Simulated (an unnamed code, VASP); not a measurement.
# Si in VASP and in the unnamed code

```xyz
2
Lattice="0.0000 2.5191 2.9138 2.5191 0.0000 2.9138 2.5191 2.5191 0.0000" Properties=species:S:1:pos:R:3 pbc="T T T"
Si    2.5191    2.5191    2.9138
Si    3.7786    3.7786    4.3707
```

Alike in both runs: task single point; functional PBE; k mesh 10 × 10 × 10; occupations gaussian, width 0.05 eV; no spin polarisation.

|  | VASP | unnamed code |
| --- | --- | --- |
| version | VASP 6.6.1 | unnamed code |
| potentials or method | VASP PAW PBE potentials, release 64 (Si), cutoff 520 eV | scalar-relativistic, plane waves, PAW |
| valence electrons in the cell | 8 | 8 |

```csv
,VASP,unnamed code,unnamed code less VASP
gap on the k mesh at the Fermi level (eV),none,none,-
pressure (GPa),9.9,10.0,+0.08
"traceless stress, the component that is largest in VASP (GPa)",-11.28,-11.24,+0.033
```

A gap of «none» marks a metal or a gap that the smearing closes. With one functional, cell and mesh, what is left measures potentials, basis and numerics.

Run times:

|  | VASP | unnamed code |
| --- | --- | --- |
| wall time | not given | 0.81 s |
| run on | 1 core | 1 thread |
| processor | Intel Xeon 8259CL | AMD EPYC 9R45 (Zen 5) |
| launch command | `mpirun -np 1 vasp_std > vasp.out` | `dft run input.yaml --threads 1 --pin off --max-ram 2048MiB --backend cpu --events-out ev --progress --plain --runs-dir out` |

Each time is that of a single run on a shared host, so it is rough. A time includes anything else that the run computed. The unnamed code was a development build.
